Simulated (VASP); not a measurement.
# TbSe (Fm-3m) in VASP: a series of runs, part 2 of 2

VASP 6.6.1.

### 3 Single point, LDA, collinear spin, ferromagnetic start

INCAR

```
PREC     = Accurate       # precision mode
ENCUT    = 460            # plane-wave cutoff, eV
EDIFF    = 1E-6           # SCF threshold, eV
ISMEAR   = 0              # smearing method
SIGMA    = 0.05           # smearing width, eV
LREAL    = F              # projectors in reciprocal space
LASPH    = T              # aspherical terms in the spheres
NELM     = 100            # most SCF steps
ALGO     = Normal         # electronic algorithm
ISIF     = 2              # what is computed and relaxed
LWAVE    = F              # write WAVECAR
LCHARG   = F              # write CHGCAR
ISPIN    = 2              # spin polarisation
MAGMOM   = 6 0            # initial moments
LORBIT   = 11             # projections on sites
LMAXMIX  = 6              # l up to which the mixer works
GGA      = CA             # functional
ADDGRID  = F
```

KPOINTS

```
Automatic mesh
0
Gamma
  8 8 8
```

POSCAR

```
TbSe
1.0
    0.0000000000      2.8705000000      2.8705000000
    2.8705000000      0.0000000000      2.8705000000
    2.8705000000      2.8705000000      0.0000000000
Tb Se
1 1
Direct
    0.0000000000      0.0000000000      0.0000000000
    0.5000000000      0.5000000000      0.5000000000
```

Potentials or basis: VASP PAW PBE potentials, release 64 (Tb, Se).

Launch:

```sh
> cat potpaw_PBE.64/Tb/POTCAR potpaw_PBE.64/Se/POTCAR > POTCAR
> mpirun -np 1 vasp_std > vasp.out
```

OUTCAR:

```text
PREC = Accurate
   ENCUT = 460
   EDIFF = 1E-6
   ISMEAR = 0
   LREAL = F
   LASPH = T
   NELM = 100
   ISIF = 2
   ISPIN = 2
   LORBIT = 11
   GGA = CA

 Found     29 irreducible k-points:

 Following reciprocal coordinates:
            Coordinates               Weight
  0.000000  0.000000  0.000000      1.000000
  0.125000  0.000000  0.000000      8.000000
  0.250000  0.000000  0.000000      8.000000
  0.375000  0.000000  0.000000      8.000000
  0.500000  0.000000  0.000000      4.000000
  0.125000  0.125000  0.000000      6.000000
   k-points           NKPTS =     29   k-points in BZ     NKDIM =     29   number of bands    NBANDS=     19
   number of dos      NEDOS =    301   number of ions     NIONS =      2
   total plane-waves  NPLWV =  21952
   dimension x,y,z NGX =    28 NGY =   28 NGZ =   28
   dimension x,y,z NGXF=    56 NGYF=   56 NGZF=   56
   ions per type =               1   1
   NGX,Y,Z   is equivalent  to a cutoff of  11.47, 11.47, 11.47 a.u.
   NGXF,Y,Z  is equivalent  to a cutoff of  22.93, 22.93, 22.93 a.u.
 SYSTEM =  unknown system
   PREC   = accura    normal or accurate (medium, high low for compatibility)
   ISTART =      0    job   : 0-new  1-cont  2-samecut
   ICHARG =      2    charge: 1-file 2-atom 10-const
   ISPIN  =      2    spin polarized calculation?
   LNONCOLLINEAR =      F non collinear calculations
   LSORBIT =      F    spin-orbit coupling
   LASPH  =      T    aspherical Exc in radial PAW
   ENCUT  =  460.0 eV  33.81 Ry    5.81 a.u.   7.10  7.10  7.10*2*pi/ulx,y,z
   NELM   =    100;   NELMIN=  2; NELMDL= -5     # of ELM steps
   EDIFF  = 0.1E-05   stopping-criterion for ELM
[... 8 lines left out ...]
   TEBEG  =    0.0;   TEEND  =   0.0 temperature during run
   PSTRESS=    0.0 pullay stress
   NELECT =      25.0000    total number of electrons
   NUPDOWN=      -1.0000    fix difference up-down
   EMIN   =  10.00;   EMAX   =-10.00  energy-range for DOS
   EFERMI =   0.00;   METHOD = LEGACY
   ISMEAR =     0;   SIGMA  =   0.05  broadening in eV -4-tet -1-fermi 0-gaus
   EFERMI_NEDOS =   21; number of points for ismear=-14 and -15
   IALGO  =     38    algorithm
   IMIX   =      4    mixing-type and parameters
     AMIX     =   0.40;   BMIX     =  1.00
     AMIX_MAG =   1.60;   BMIX_MAG =  1.00
  volume/ion in A,a.u.               =      23.65       159.61
  Fermi-wavevector in a.u.,A,eV,Ry     =   1.323591  2.501225 23.835969  1.751894
  Thomas-Fermi vector in A             =   2.453188
   LORBIT       =     11    0 simple, 1 ext, 2 COOP (PROOUT), +10 PAW based schemes
[... 21 lines left out ...]

  energy without entropy =      -17.81294028  energy(sigma->0) =      -17.82323276

 E-fermi :   5.0227     XC(G=0): -10.8476

 val. band max:        5.0128726542   @ k =   0.5000   0.1250   0.0000
 cond. band min:       5.0240795939   @ k =  -0.2500   0.2500   0.0000
 fundamental gap:      0.0112069397
 Fermi energy:         5.0226626830

 spin component 1

 k-point     1 :       0.0000    0.0000    0.0000
  band No.  band energies     occupation
      1     -40.8864      1.00000
      2     -17.7070      1.00000
      3     -17.7070      1.00000
      4     -17.7070      1.00000
      5      -9.7182      1.00000
      6       0.7794      1.00000
[... 109 lines left out ...]
      6       0.4953      1.00000
[... 11 lines left out ...]
     18       6.1586      0.00000
     19       6.3578      0.00000

 [... further k-points ...]

 spin component 2

 k-point     1 :       0.0000    0.0000    0.0000
  band No.  band energies     occupation
      1     -38.6354      1.00000
      2     -16.0798      1.00000
      3     -16.0798      1.00000
      4     -16.0798      1.00000
      5      -9.7021      1.00000
      6       2.2137      1.00000
[... 109 lines left out ...]
      6       1.0252      1.00000
[... 11 lines left out ...]
     18       6.6384      0.00000
     19       6.6384      0.00000

 [... further k-points ...]
[... 5 lines left out ...]
  --------------------------------------------------------------------------------------
  -------------------------------------------------------------------------------------
  Total       -0.8875633     -0.8875633     -0.8875633      0.0000000      0.0000000      0.0000000
  in kB      -30.0612649    -30.0612649    -30.0612649      0.0000000      0.0000000      0.0000000
  external PRESSURE =     -30.0612649 kB  Pullay stress =       0.0000000 kB

 VOLUME and BASIS-vectors are now :
 -----------------------------------------------------------------------------
  energy-cutoff  :      460.00
  volume of cell :       47.30
      direct lattice vectors                 reciprocal lattice vectors
     0.000000000  2.870500000  2.870500000    -0.174185682  0.174185682  0.174185682
     2.870500000  0.000000000  2.870500000     0.174185682 -0.174185682  0.174185682
     2.870500000  2.870500000  0.000000000     0.174185682  0.174185682 -0.174185682

 POSITION                                       TOTAL-FORCE (eV/Angst)
 -----------------------------------------------------------------------------------
      0.00000      0.00000      0.00000         0.000000      0.000000     -0.000000
      2.87050      2.87050      2.87050        -0.000000      0.000000      0.000000
 -----------------------------------------------------------------------------------
    total drift:                               -0.000000      0.000000      0.000000

  FREE ENERGIE OF THE ION-ELECTRON SYSTEM (eV)
  ---------------------------------------------------
  free  energy   TOTEN  =       -17.8335252328 eV

  energy  without entropy=      -17.8129402802  energy(sigma->0) =      -17.82323276

 total charge

# of ion       s       p       d       f       tot
--------------------------------------------------
    1        2.020   5.621   0.489   8.237  16.366
    2        1.437   2.473   0.040   0.000   3.950
--------------------------------------------------
tot          3.456   8.094   0.529   8.237  20.317

 magnetization (x)

# of ion       s       p       d       f       tot
--------------------------------------------------
    1       -0.004  -0.046   0.014   5.543   5.507
    2       -0.002  -0.012  -0.005   0.000  -0.019
--------------------------------------------------
tot         -0.006  -0.058   0.009   5.543   5.488
```

OSZICAR:

```text
N       E                     dE             d eps       ncg     rms          rms(c)
DAV:   1     0.132362161474E+03    0.13236E+03   -0.86927E+03  2813   0.534E+03
DAV:   2     0.545432860035E+01   -0.12691E+03   -0.11713E+03  2737   0.381E+02
DAV:   3    -0.146494597951E+02   -0.20104E+02   -0.19290E+02  3186   0.127E+02
DAV:   4    -0.167453995498E+02   -0.20959E+01   -0.20725E+01  4188   0.311E+01
[... 30 lines left out ...]
DAV:  35    -0.178335309548E+02    0.21090E-05   -0.49923E-05  3931   0.196E-01    0.853E-02
DAV:  36    -0.178335237995E+02    0.71552E-05   -0.18150E-05  2640   0.106E-01    0.370E-02
DAV:  37    -0.178335261297E+02   -0.23301E-05   -0.29141E-06  1748   0.301E-02    0.178E-02
DAV:  38    -0.178335250530E+02    0.10767E-05   -0.62231E-07  1498   0.199E-02    0.694E-03
DAV:  39    -0.178335252328E+02   -0.17981E-06   -0.34631E-07  1392   0.149E-02
   1 F= -.17833525E+02 E0= -.17823233E+02  d E =-.205850E-01  mag=     5.5187
```

Wall time 54 s (1 thread of Intel Xeon 6975P-C (Granite Rapids), shared host); peak memory 0.19 GiB.

The run converged, but some of its settings lie outside the range that counts as converged, so its numbers aren't taken as properties of the crystal.

Results:

```yaml
Free_energy: -17.8335 eV
Pressure: -3.0 GPa
Band_gap_on_the_k_mesh: none (metal or under the smearing width)
Net_moment: 5.52 μB per cell
Site_moments: Tb +5.51; Se -0.02 μB
Valence_electrons_inside_the_program's_atomic_spheres: Tb 16.37; Se 3.95
```

Caveat: the magnetic or orbital state may not be the lowest; the PAW data sets were made with another functional, which shifts forces and pressure a little; spin-orbit coupling is left out, which moves the levels of the heavy elements; without U or exact exchange the f levels are misplaced, which can shift volumes.

### 4 Single point, LDA, collinear spin, ferromagnetic start

INCAR: that of step 3 with these lines changed.

```diff
@@ -1,3 +1,3 @@
 PREC     = Accurate       # precision mode
-ENCUT    = 460            # plane-wave cutoff, eV
+ENCUT    = 650            # plane-wave cutoff, eV
 EDIFF    = 1E-6           # SCF threshold, eV
```

KPOINTS

```
Automatic mesh
0
Gamma
  7 7 7
```

POSCAR is that of step 3.

Launch:

```sh
> cat potpaw_PBE.64/Tb/POTCAR potpaw_PBE.64/Se/POTCAR > POTCAR
> mpirun -np 1 vasp_std > vasp.out
```

It took 56 s on 1 thread of Intel Xeon 6975P-C (Granite Rapids), shared host; peak memory 0.22 GiB.

The run converged, but some of its settings lie outside the range that counts as converged, so its numbers aren't taken as properties of the crystal.

Results:

```yaml
Free_energy: -17.8405 eV
Pressure: -2.9 GPa
Band_gap_on_the_k_mesh: none (metal or under the smearing width)
Net_moment: 5.59 μB per cell
Site_moments: Tb +5.54; Se -0.01 μB
Valence_electrons_inside_the_program's_atomic_spheres: Tb 16.36; Se 3.95
```

Caveat: the magnetic or orbital state may not be the lowest; the PAW data sets were made with another functional, which shifts forces and pressure a little; spin-orbit coupling is left out, which moves the levels of the heavy elements; without U or exact exchange the f levels are misplaced, which can shift volumes.

### 5 Single point, LDA, collinear spin, ferromagnetic start

INCAR: that of step 4 with these lines changed.

```diff
@@ -1,3 +1,3 @@
 PREC     = Accurate       # precision mode
-ENCUT    = 650            # plane-wave cutoff, eV
+ENCUT    = 520            # plane-wave cutoff, eV
 EDIFF    = 1E-6           # SCF threshold, eV
```

KPOINTS

```
Automatic mesh
0
Gamma
  8 8 8
```

POSCAR is that of step 4.

Launch:

```sh
> cat potpaw_PBE.64/Tb/POTCAR potpaw_PBE.64/Se/POTCAR > POTCAR
> mpirun -np 1 vasp_std > vasp.out
```

Wall time 60 s (1 thread of Intel Xeon 6975P-C (Granite Rapids), shared host); peak memory 0.2 GiB.

These settings aren't checked as converged: the numbers below hold their error.

What came out:

| Quantity | Value |
| --- | --- |
| Free energy | -17.8354 eV |
| Pressure | -2.8 GPa |
| Band gap on the k mesh | none (metal or under the smearing width) |
| Net moment | 5.52 μB per cell |
| Site moments | Tb +5.51; Se -0.02 μB |
| Valence electrons inside the program's atomic spheres | Tb 16.37; Se 3.95 |

Caveat: the magnetic or orbital state may not be the lowest; the PAW data sets were made with another functional, which shifts forces and pressure a little; spin-orbit coupling is left out, which moves the levels of the heavy elements; without U or exact exchange the f levels are misplaced, which can shift volumes.

### 6 The reference run

An earlier run on the cell as given: functional PBE; potentials or basis VASP PAW PBE potentials, release 64 (Tb, Se); cutoff 520 eV; k mesh 8 × 8 × 8; occupations fermi-dirac, width 0.05 eV; collinear spin, ferromagnetic start; starting moments [6.0, 0.0] μB.

- Pressure: 4.5 GPa
- Band gap on the k mesh: none (metal or under the smearing width)
- Net moment: 5.60 μB per cell
- Site moments: Tb +5.52; Se -0.02 μB
- Valence electrons inside the program's atomic spheres: Tb 16.39; Se 3.97
